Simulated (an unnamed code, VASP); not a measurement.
# Cross-check of Al (Aluminum) between VASP and the unnamed code

One calculation is typed for both programs; each brings its own data sets and cutoff. How far apart do they land? The structure shown is frame 150 of VASP's trajectory.

Method: plane waves, with VASP 6.6.1 beside it; single point at PBEsol, in the unnamed code.

In doubt: too few empty bands were carried, so the values of those runs are not to be relied on.

**1. Set-up**

The cell holds 36 atoms: 36 Al. Its edges and angles: a = 8.609 Å, b = 8.609 Å, c = 11.479 Å, α = 60.0°, β = 60.0°, γ = 60.0°. It derives from Al (Aluminum).

**2. VASP: dynamics, PBEsol**

This run makes the geometry at which the two programs are then compared.

Lines of VASP's logs that name or quote its potential files are left out.

INCAR reads:

```
SYSTEM = Al
PREC = Normal
ENCUT = 220
EDIFF = 1E-04
NELM = 120
ISMEAR = -1
SIGMA = 0.1723
LREAL = Auto
ALGO = VeryFast
GGA = PS
LWAVE = .FALSE.
LCHARG = .FALSE.
KPAR = 4
IBRION = 0
NSW = 150
POTIM = 2
TEBEG = 2000
TEEND = 2000
ISYM = 0
ISIF = 2
NELMIN = 4
MAXMIX = 40
NBLOCK = 5
RANDOM_SEED = 757306 0 0
NWRITE = 1
MDALGO = 0
SMASS = -1
```

POSCAR reads:

```
Al
1.0
    0.0000000000      6.0875656657      6.0875656657
    6.0875656657      0.0000000000      6.0875656657
    8.1167542210      8.1167542210      0.0000000000
Al
36
Direct
    0.0000000000      0.0000000000      0.0000000000
    0.0000000000      0.0000000000      0.2500000000
    0.0000000000      0.0000000000      0.5000000000
    0.0000000000      0.0000000000      0.7500000000
    0.0000000000      0.3333333333      0.0000000000
    0.0000000000      0.3333333333      0.2500000000
    0.0000000000      0.3333333333      0.5000000000
    0.0000000000      0.3333333333      0.7500000000
    0.0000000000      0.6666666667      0.0000000000
    0.0000000000      0.6666666667      0.2500000000
    0.0000000000      0.6666666667      0.5000000000
    0.0000000000      0.6666666667      0.7500000000
    0.3333333333      0.0000000000      0.0000000000
    0.3333333333      0.0000000000      0.2500000000
    0.3333333333      0.0000000000      0.5000000000
    0.3333333333      0.0000000000      0.7500000000
    0.3333333333      0.3333333333      0.0000000000
    0.3333333333      0.3333333333      0.2500000000
    0.3333333333      0.3333333333      0.5000000000
    0.3333333333      0.3333333333      0.7500000000
    0.3333333333      0.6666666667      0.0000000000
    0.3333333333      0.6666666667      0.2500000000
    0.3333333333      0.6666666667      0.5000000000
    0.3333333333      0.6666666667      0.7500000000
    0.6666666667      0.0000000000      0.0000000000
    0.6666666667      0.0000000000      0.2500000000
    0.6666666667      0.0000000000      0.5000000000
    0.6666666667      0.0000000000      0.7500000000
    0.6666666667      0.3333333333      0.0000000000
    0.6666666667      0.3333333333      0.2500000000
    0.6666666667      0.3333333333      0.5000000000
    0.6666666667      0.3333333333      0.7500000000
    0.6666666667      0.6666666667      0.0000000000
    0.6666666667      0.6666666667      0.2500000000
    0.6666666667      0.6666666667      0.5000000000
    0.6666666667      0.6666666667      0.7500000000
```

KPOINTS reads:

```
Automatic mesh
0
Gamma
2 2 2
0 0 0
```

Potentials, in the order of the species: Al (PBE family, release 64).

Launch:

```sh
$ mpirun -np 4 vasp_std
```

Numbers of over 12 decimals in the logs are rounded to 6 here.

The program printed:

```text
[banner, memory and clock lines left out]
running    4 mpi-ranks, on    1 nodes
[...]
|                                                                             |
|               ----> ADVICE to this user running VASP <----                  |
|                                                                             |
|     You enforced a specific xc type in the INCAR file but a different       |
|     [... a line on the potential file left out ...]
|     I HOPE YOU KNOW WHAT YOU ARE DOING!                                     |
|                                                                             |

 LDA part: xc-table for (Slater+PW92), standard interpolation
 POSCAR, INCAR and KPOINTS ok, starting setup
[...]
prediction of wavefunctions initialized - no I/O
 entering main loop
       N       E                     dE             d eps       ncg     rms          rms(c)
RMM:   1     0.257171281028E+03    0.25717E+03   -0.16195E+04   584   0.495E+02
[...]
141 T=  2000. E= -.12542033E+03 F= -.13446858E+03 E0= -.13389765E+03  EK= 0.90483E+01 SP= 0.00E+00 SK= 0.00E+00
    142 T=  2093. E= -.12540690E+03 F= -.13487728E+03 E0= -.13430681E+03  EK= 0.94704E+01 SP= 0.00E+00 SK= 0.00E+00
    143 T=  2174. E= -.12540897E+03 F= -.13524504E+03 E0= -.13467482E+03  EK= 0.98361E+01 SP= 0.00E+00 SK= 0.00E+00
    144 T=  2238. E= -.12541038E+03 F= -.13553614E+03 E0= -.13496584E+03  EK= 0.10126E+02 SP= 0.00E+00 SK= 0.00E+00
    145 T=  2281. E= -.12541094E+03 F= -.13573030E+03 E0= -.13515961E+03  EK= 0.10319E+02 SP= 0.00E+00 SK= 0.00E+00
    146 T=  2000. E= -.12677822E+03 F= -.13582647E+03 E0= -.13525535E+03  EK= 0.90483E+01 SP= 0.00E+00 SK= 0.00E+00
    147 T=  2008. E= -.12677581E+03 F= -.13586093E+03 E0= -.13528961E+03  EK= 0.90851E+01 SP= 0.00E+00 SK= 0.00E+00
    148 T=  2012. E= -.12677400E+03 F= -.13587460E+03 E0= -.13530357E+03  EK= 0.91006E+01 SP= 0.00E+00 SK= 0.00E+00
    149 T=  2017. E= -.12677244E+03 F= -.13589556E+03 E0= -.13532557E+03  EK= 0.91231E+01 SP= 0.00E+00 SK= 0.00E+00
    150 T=  2028. E= -.12677161E+03 F= -.13594568E+03 E0= -.13537753E+03  EK= 0.91741E+01 SP= 0.00E+00 SK= 0.00E+00
Information: wavefunction orthogonal band   72  0.8687
Information: wavefunction orthogonal band   70  0.7943
[...]
prediction of wavefunctions
 wavefunctions rotated
```

From OUTCAR (step 2):

```text
  Total       32.8613208     33.5140416     37.0817715     -6.9530948      4.4889347     -8.4899976
  in kB       87.5176986     89.2560531     98.7577863    -18.5177845     11.9551260    -22.6109308
  external PRESSURE =      91.8438460 kB  Pullay stress =       0.0000000 kB

 POSITION                                       TOTAL-FORCE (eV/Angst)
 -----------------------------------------------------------------------------------
      7.51751     13.40870      5.91997         0.198267      0.984490      0.099548
      2.35704      1.86346      0.78331         0.035297     -0.428058     -1.384387
      4.81426      8.81316      6.07756        -1.801179      1.316236      4.112635
     11.51169      5.97924      6.41700        -0.364759     -1.023933      1.843670
      9.81130      7.69314      2.28593         1.337273      0.025299     -0.309865
      4.21946      7.68115      8.50550         0.326566      1.446481      1.269517
      5.29892      4.29280      2.99621         1.439447     -3.552526     -1.774564
      7.67528      5.75142      2.01535        -0.612048      0.160853      0.764500
      4.33583      5.55498      9.77567        -0.176848     -0.124696     -0.366282
      6.28664      1.95392      4.90055        -0.026888     -1.263130     -1.080094
      7.55353      4.11952      4.05460         1.893535      0.543149      0.138062
     10.76102     11.78113     10.21933        -1.518806     -0.266758     -1.189971
      6.02917      1.81794      7.47275        -0.499598     -0.439455      0.847876
      3.06307      4.30780      1.45912         0.016833      0.516617      0.026849
[...]
-----------------------------------------------------------------------------------
    total drift:                                0.006639     -0.002828      0.000350

  FREE ENERGIE OF THE ION-ELECTRON SYSTEM (eV)
  ---------------------------------------------------
  free  energy   TOTEN  =      -135.9456841263 eV

  energy  without entropy=     -134.8093710358  energy(sigma->0) =     -135.37752758

[... 3 further parts left out ...]
[key lines of the parts left out:]
E-fermi :   7.6642
```

**3. The unnamed code: single point, PBEsol**

The unnamed code runs on its default PAW (the set named soft_2) files.

The same cell, functional, mesh and smearing now go to the unnamed code, which takes its cutoff from its data sets.

input.yaml reads:

```yaml
crystal:
  lattice:
    - [0.0, 6.087566, 6.087566]
    - [6.087566, 0.0, 6.087566]
    - [8.116754, 8.116754, 0.0]
  atoms:
    - { symbol: Al, position: [0.970105129, 0.0023641633, 0.9243992118] }
    - { symbol: Al, position: [0.0237970726, 0.104877097, 0.2117346109] }
    - { symbol: Al, position: [0.8276263452, 0.1707296479, 0.4650790205] }
    - { symbol: Al, position: [0.0726528468, 0.9814636917, 0.6821649393] }
    - { symbol: Al, position: [0.0137798095, 0.3617275772, 0.9374755598] }
    - { symbol: Al, position: [0.9829202673, 0.4142714839, 0.2091421029] }
    - { symbol: Al, position: [0.163455887, 0.328729824, 0.4062898173] }
    - { symbol: Al, position: [0.0075144976, 0.3235452396, 0.702950342] }
    - { symbol: Al, position: [0.9030558355, 0.7027867952, 0.007092244] }
    - { symbol: Al, position: [0.0466376052, 0.7583714903, 0.2057479505] }
    - { symbol: Al, position: [0.0509716034, 0.6150743992, 0.4693037389] }
    - { symbol: Al, position: [0.9231472809, 0.7555745597, 0.7590977871] }
    - { symbol: Al, position: [0.2678837486, 0.9596595749, 0.0230609428] }
    - { symbol: Al, position: [0.2220793171, 0.0176085976, 0.3641695313] }
    - { symbol: Al, position: [0.4329634373, 0.1380631438, 0.4369738814] }
    - { symbol: Al, position: [0.3210062117, 0.9985037534, 0.7610483821] }
    - { symbol: Al, position: [0.3472685142, 0.21102917, 0.0489975426] }
    - { symbol: Al, position: [0.4342941826, 0.370049951, 0.1566688482] }
    - { symbol: Al, position: [0.5062093783, 0.3468975942, 0.5040742888] }
    - { symbol: Al, position: [0.3320414924, 0.2889562922, 0.7623157607] }
    - { symbol: Al, position: [0.3203749249, 0.6365658294, 0.9806991194] }
    - { symbol: Al, position: [0.3375105913, 0.663139915, 0.2530134583] }
    - { symbol: Al, position: [0.2778965353, 0.642364206, 0.5606203539] }
    - { symbol: Al, position: [0.2822672477, 0.6170834945, 0.7990168853] }
    - { symbol: Al, position: [0.5633076504, 0.8337073471, 0.2041964682] }
    - { symbol: Al, position: [0.7288902494, 0.0520956159, 0.1637284437] }
    - { symbol: Al, position: [0.7387902653, 0.9258734115, 0.4515470716] }
    - { symbol: Al, position: [0.6408181858, 0.0152172477, 0.6649583072] }
    - { symbol: Al, position: [0.7310600821, 0.3214845638, 0.9368848064] }
    - { symbol: Al, position: [0.6647444972, 0.460887652, 0.2185108727] }
    - { symbol: Al, position: [0.6708231993, 0.3333935928, 0.7131230662] }
    - { symbol: Al, position: [0.6251298138, 0.0139801359, 0.9000717528] }
    - { symbol: Al, position: [0.5924175606, 0.6759895498, 0.9660252116] }
    - { symbol: Al, position: [0.8123278663, 0.5665752946, 0.4187528044] }
    - { symbol: Al, position: [0.4926931388, 0.7525521695, 0.5193930973] }
    - { symbol: Al, position: [0.6715374421, 0.6388058051, 0.7116711311] }
hamiltonian:
  xc: pbesol
  pseudopotentials: { kind: paw }
kpoints:
  mp_grid: { grid: [2, 2, 2] }
scf:
  occupations: { method: fermi_dirac, width: 0.1723 }
  n_extra_bands: 13
output:
  forces: true
  stress: true
  eigenvalues: true
  write_density: true
  write_potential: true
  elf: true
  volumetric_format: npy
```

Launch:

```sh
$ dft run input.yaml --threads 8 --pin off --max-ram 18432MiB --backend cpu --events-out ev --progress --plain --runs-dir out
```

The program printed:

```text
scf.n_extra_bands = 13 over 54 filled bands (N_el = 108.0): the run solves 67 bands
Engine: dft, aarch64-unknown-linux-gnu
Pseudopotentials: kind: paw
Pseudopotential: Al, paw, valence charge 3, recommended cutoff 420 eV (normal), Al.paw
Functional definition: PBEsol
  exchange = pbesol_x
  correlation = pbesol_c
Crystal: 36 atoms, lattice volume = 601.589 Å³
Basis set: ecut = 420 eV, 11767 PW (Γ), exchange–correlation on 120×120×160 points (8 copies of the dense FFT grid, shifted against one another)
Bands: 67, of which v1, the nominal top of the filled ones, is band 54 counted from 1 (53 counted from 0)
Symmetry: 1 space group operations
Space group: P1 (ITA 1), of the structure as read, at distance tolerance 8.4e-5 Å
k-points: 8
Non-local potential: Al, projectors of the file, l = 0: 2, l = 1: 2, l = 2: 1
PAW form: soft (Blöchl's): semilocal exchange-correlation on the pseudo side does not see the compensation charge
PAW frozen core: Al, regenerated for the run's functional, and the local potential with it (the file was generated under x = pbe(κ = 0.804, μ = 0.219515), c = pbe(β = 0.066725))
PAW one-centre angular grid: Al, 110 points (default); XC on 64 Gauss nodes
Initial density: superposition of atomic densities (neutral atoms: chi_scale 0, normalization atom), corrected by the library's trained network
Initial wavefunctions: pseudopotential atomic-orbital guess
Functional: x = pbesol(κ = 0.804, μ = 0.123457), c = pbesol(β = 0.046)
SCF iter   1: F=—  HF=-18872.924583 eV  |F-HF|=—  |Δ(HF+E_count)|=         —  Δρ=2.42e-3  dr2=1.20e-1  ethr=1.77e-3  ⟨swp⟩=6.8  Hψ=2822  notcnv=0
preconditioner: auto → Kerker (q_TF=auto, 2.049 Å⁻¹)  [metal: Δε(μ)=0.044 eV  Ē_g=5.374 eV  σ=0.172 eV  W_gap=0.06  n_scr=84 (ndim 8)  ℏωp=15.7 eV  f_vac=0.000  D(μ)=11.29/eV (n_scr^D=72)]
SCF iter   2: F=—  HF=-18872.914766 eV  |F-HF|=—  |Δ(HF+E_count)|=   9.82e-3  Δρ=1.45e-3  dr2=3.85e-2  ethr=1.11e-4  ⟨swp⟩=1.8  Hψ=637  notcnv=0
SCF iter   3: F=—  HF=-18872.908924 eV  |F-HF|=—  |Δ(HF+E_count)|=   5.84e-3  Δρ=1.69e-4  dr2=3.55e-4  ethr=3.56e-5  ⟨swp⟩=3.0  Hψ=1140  notcnv=0
SCF iter   4: F=—  HF=-18872.908868 eV  |F-HF|=—  |Δ(HF+E_count)|=   5.53e-5  Δρ=5.48e-5  dr2=2.83e-5  ethr=3.29e-7  ⟨swp⟩=3.9  Hψ=1169  notcnv=0
SCF iter   5: F=—  HF=-18872.908834 eV  |F-HF|=—  |Δ(HF+E_count)|=   3.42e-5  Δρ=8.89e-6  dr2=7.54e-7  ethr=2.62e-8  ⟨swp⟩=2.9  Hψ=1098  notcnv=0
SCF iter   6: F=-18872.908834 eV  HF=-18872.908834 eV  |F-HF|=2.35e-8  |Δ(HF+E_count)|=   9.68e-8  Δρ=1.74e-6  dr2=4.20e-8  ethr=9.26e-11  ⟨swp⟩=10.2  Hψ=4410  notcnv=0
WARN: the highest band holds 1.497e-2 of 2 at k-index 1, k = (0.0000, 0.0000, -0.5000), over the threshold 1e-3 (by scf.eigensolver.empty_state_threshold) — raise scf.n_extra_bands (try 94 bands in all)
SCF 1 converged in 6 iterations: F = -18872.908834 eV  dr2 = 4.20e-8
  greatest PAW one-centre occupation: 0.507 electrons in one spin orbital (limit 2), on the Al atom at site 14 (counted from 0), in its partial waves of l = 0
SCF converged after 6 iterations
Free energy (F): -18872.908834 eV
Harris-Foulkes:  -18872.908834 eV  (|F-HF|=2.35e-8)
Internal energy: -18871.768663 eV  (E = F + TS)
E sigma→0 (E₀):  -18872.338749 eV
Entropy (-TS):   -1.140171 eV (-31.671 meV/atom)
Fermi energy:    7.586616 eV
--- Per-component energies (eV) ---
  E_band       = 345.083897
  E_kinetic    = 841.187243
  E_local      = 237.914177  (includes V_loc(G=0)·N_el)
  E_nonlocal   = 398.566577
  E_hartree    = 30.603704
  E_xc         = -1423.955941
  E_vxc        = -1055.335547  (∫ρ·V_xc dr)
  E_paw        = -16378.511291  (= ΣΔE_a)
  E_vpaw       = -138.456685  (= ΣTr[D̂ρ^β])
  E_aug_tail   = -0.000092  (compensation charges beyond the density's cutoff)
  E_ewald      = -2578.262047
  E_core_change = 0.689005  (= ΣΔE_core)
  E_smearing   = -1.140171  (= −TS)
  E_closure    = -0.000000  (closes the sum)
  Σ components = -18872.908834   (vs F -18872.908834, Δ=0.00e0)
--- Forces (eV/Å), atoms counted from 1 ---
  atom   1  Al     0.19906521     0.97594934     0.09893649
  atom   2  Al     0.03771787    -0.42563417    -1.37225038
  atom   3  Al    -1.78563731     1.29953599     4.07587498
  atom   4  Al    -0.36513143    -1.01502557     1.82864837
  atom   5  Al     1.32668247     0.02829049    -0.30705096
  atom   6  Al     0.31893859     1.43779179     1.25418474
  atom   7  Al     1.42968496    -3.52341687    -1.75861726
  atom   8  Al    -0.60516004     0.16257011     0.75320213
  atom   9  Al    -0.17981933    -0.12655994    -0.36693266
  atom  10  Al    -0.02427002    -1.24878612    -1.07049257
  atom  11  Al     1.87327235     0.53339622     0.13516302
  atom  12  Al    -1.50319562    -0.26095744    -1.17970884
  atom  13  Al    -0.49544956    -0.43789763     0.84140826
  atom  14  Al     0.01926347     0.51128267     0.03131395
  atom  15  Al    -1.26228097     2.17112109     0.27822615
  atom  16  Al    -1.04471897    -0.68968647    -1.12494440
  atom  17  Al     1.02329172    -0.30193603     0.11205221
  atom  18  Al     0.37398648     1.89873170    -0.99720063
  atom  19  Al     0.28648507    -2.16117380     0.11029891
  atom  20  Al     0.71310098     0.74499529     0.58006501
  atom  21  Al     0.95830959    -1.70231667    -0.17177850
  atom  22  Al     0.66604959     0.40350971     0.40329101
  atom  23  Al     0.29305493    -2.34301048    -2.66929876
  atom  24  Al    -1.23735065    -0.73938607    -0.50461493
[...]
atom  29  Al     0.64041474    -1.26358251     0.04100416
  atom  30  Al    -1.23299561     0.74130865    -0.06670237
  atom  31  Al    -0.49382492    -0.56954343     0.05844964
  atom  32  Al    -0.26540592     0.86277784     0.02285259
  atom  33  Al    -0.34570435     1.07722705     1.10390953
  atom  34  Al    -0.88799383     0.07325900    -0.39249971
  atom  35  Al     1.57016510     0.45484394     2.38367586
  atom  36  Al     0.46286881    -0.25631230     0.54998005
  max |Σ_I F_I| component: 1.77e-5 eV/Å
--- Stress (GPa, compression-positive) ---
        8.599175      -1.832323      -2.239706
       -1.832323       8.768037       1.192962
       -2.239706       1.192962       9.714376
  P = ⅓ Tr σ = 9.0272 GPa (90.272 kbar)
--- Band table (eV; the first three rows and the last of 8) ---
  k-point 0: bands = [... 50 lower, 7.0475, 7.1541, 7.3642, 7.4322, 7.5025, 7.6851, 7.7735, 7.9935, ... 9 higher]
  k-point 1: bands = [... 50 lower, 6.9010, 6.9419, 7.0055, 7.1201, 7.2184, 7.2614, 7.3927, 7.5359, ... 9 higher]
  k-point 2: bands = [... 50 lower, 7.0940, 7.1944, 7.3869, 7.5384, 7.8565, 8.1235, 8.2990, 8.3439, ... 9 higher]
  k-point 7: bands = [... 50 lower, 6.9854, 7.2579, 7.3185, 7.7574, 8.3681, 8.4581, 8.5141, 8.5518, ... 9 higher]
```

It took 7.4 s on 8 threads of Arm Neoverse N1, shared host; peak memory 2.2 GiB.

The run ends at a pressure of 9.03 GPa, with forces up to 4.6 eV/Å.

**4. Comparison**

Known differences besides the PAW data sets themselves: the cutoff is 420 eV in the unnamed code and 220 eV in VASP (PREC = Normal, projectors in real space); the unnamed code makes its cores anew for this functional, VASP keeps those of its PBE data sets; VASP leaves aspherical gradient terms in its spheres out (LASPH is not set), the unnamed code keeps them. Total energies have different zeros and are not compared.

Forces on 10 of the 36 atoms, picked by the larger force of the two programs (eV/Å; atoms numbered as in POSCAR):

| atom | unnamed code x, y, z | VASP x, y, z |
| --- | --- | --- |
| Al3 | -1.786, 1.300, 4.076 | -1.801, 1.316, 4.113 |
| Al4 | -0.365, -1.015, 1.829 | -0.365, -1.024, 1.844 |
| Al7 | 1.430, -3.523, -1.759 | 1.439, -3.553, -1.775 |
| Al15 | -1.262, 2.171, 0.278 | -1.268, 2.190, 0.282 |
| Al18 | 0.374, 1.899, -0.997 | 0.375, 1.911, -1.011 |
| Al19 | 0.286, -2.161, 0.110 | 0.289, -2.190, 0.112 |
| Al23 | 0.293, -2.343, -2.669 | 0.293, -2.367, -2.694 |
| Al27 | -2.002, 0.816, 0.466 | -2.017, 0.826, 0.469 |
| Al28 | 0.669, 1.592, -2.139 | 0.673, 1.612, -2.161 |
| Al35 | 1.570, 0.455, 2.384 | 1.581, 0.460, 2.404 |

The forces differ by 11 meV/Å r.m.s., which is 0.9 % of the r.m.s. force of 1.14 eV/Å (both taken over all components).

**5. Outcome**

```json
{
 "r.m.s. force difference (single point, PBEsol)": "0.93 % of the r.m.s. force"
}
```

In words: The r.m.s. force difference is 0.93 % of the r.m.s. force (single point, PBEsol), within the 3 % picked in this series as the mark of a large difference. How closely two codes agree says nothing of how well the functional describes the real material.

[Lines on the potential files, build, host, timing and source positions are cut from VASP's logs without a mark.]

[Logs are printed without paths, hosts, clocks, repeated set-up lines and the standing remarks that a program may print on its own settings, such as how far it seeks lower states.]

[Hosts, paths, dates, database ids (printed as entryN), source tags and the programs' standing remarks are cut or masked in the printed files.]
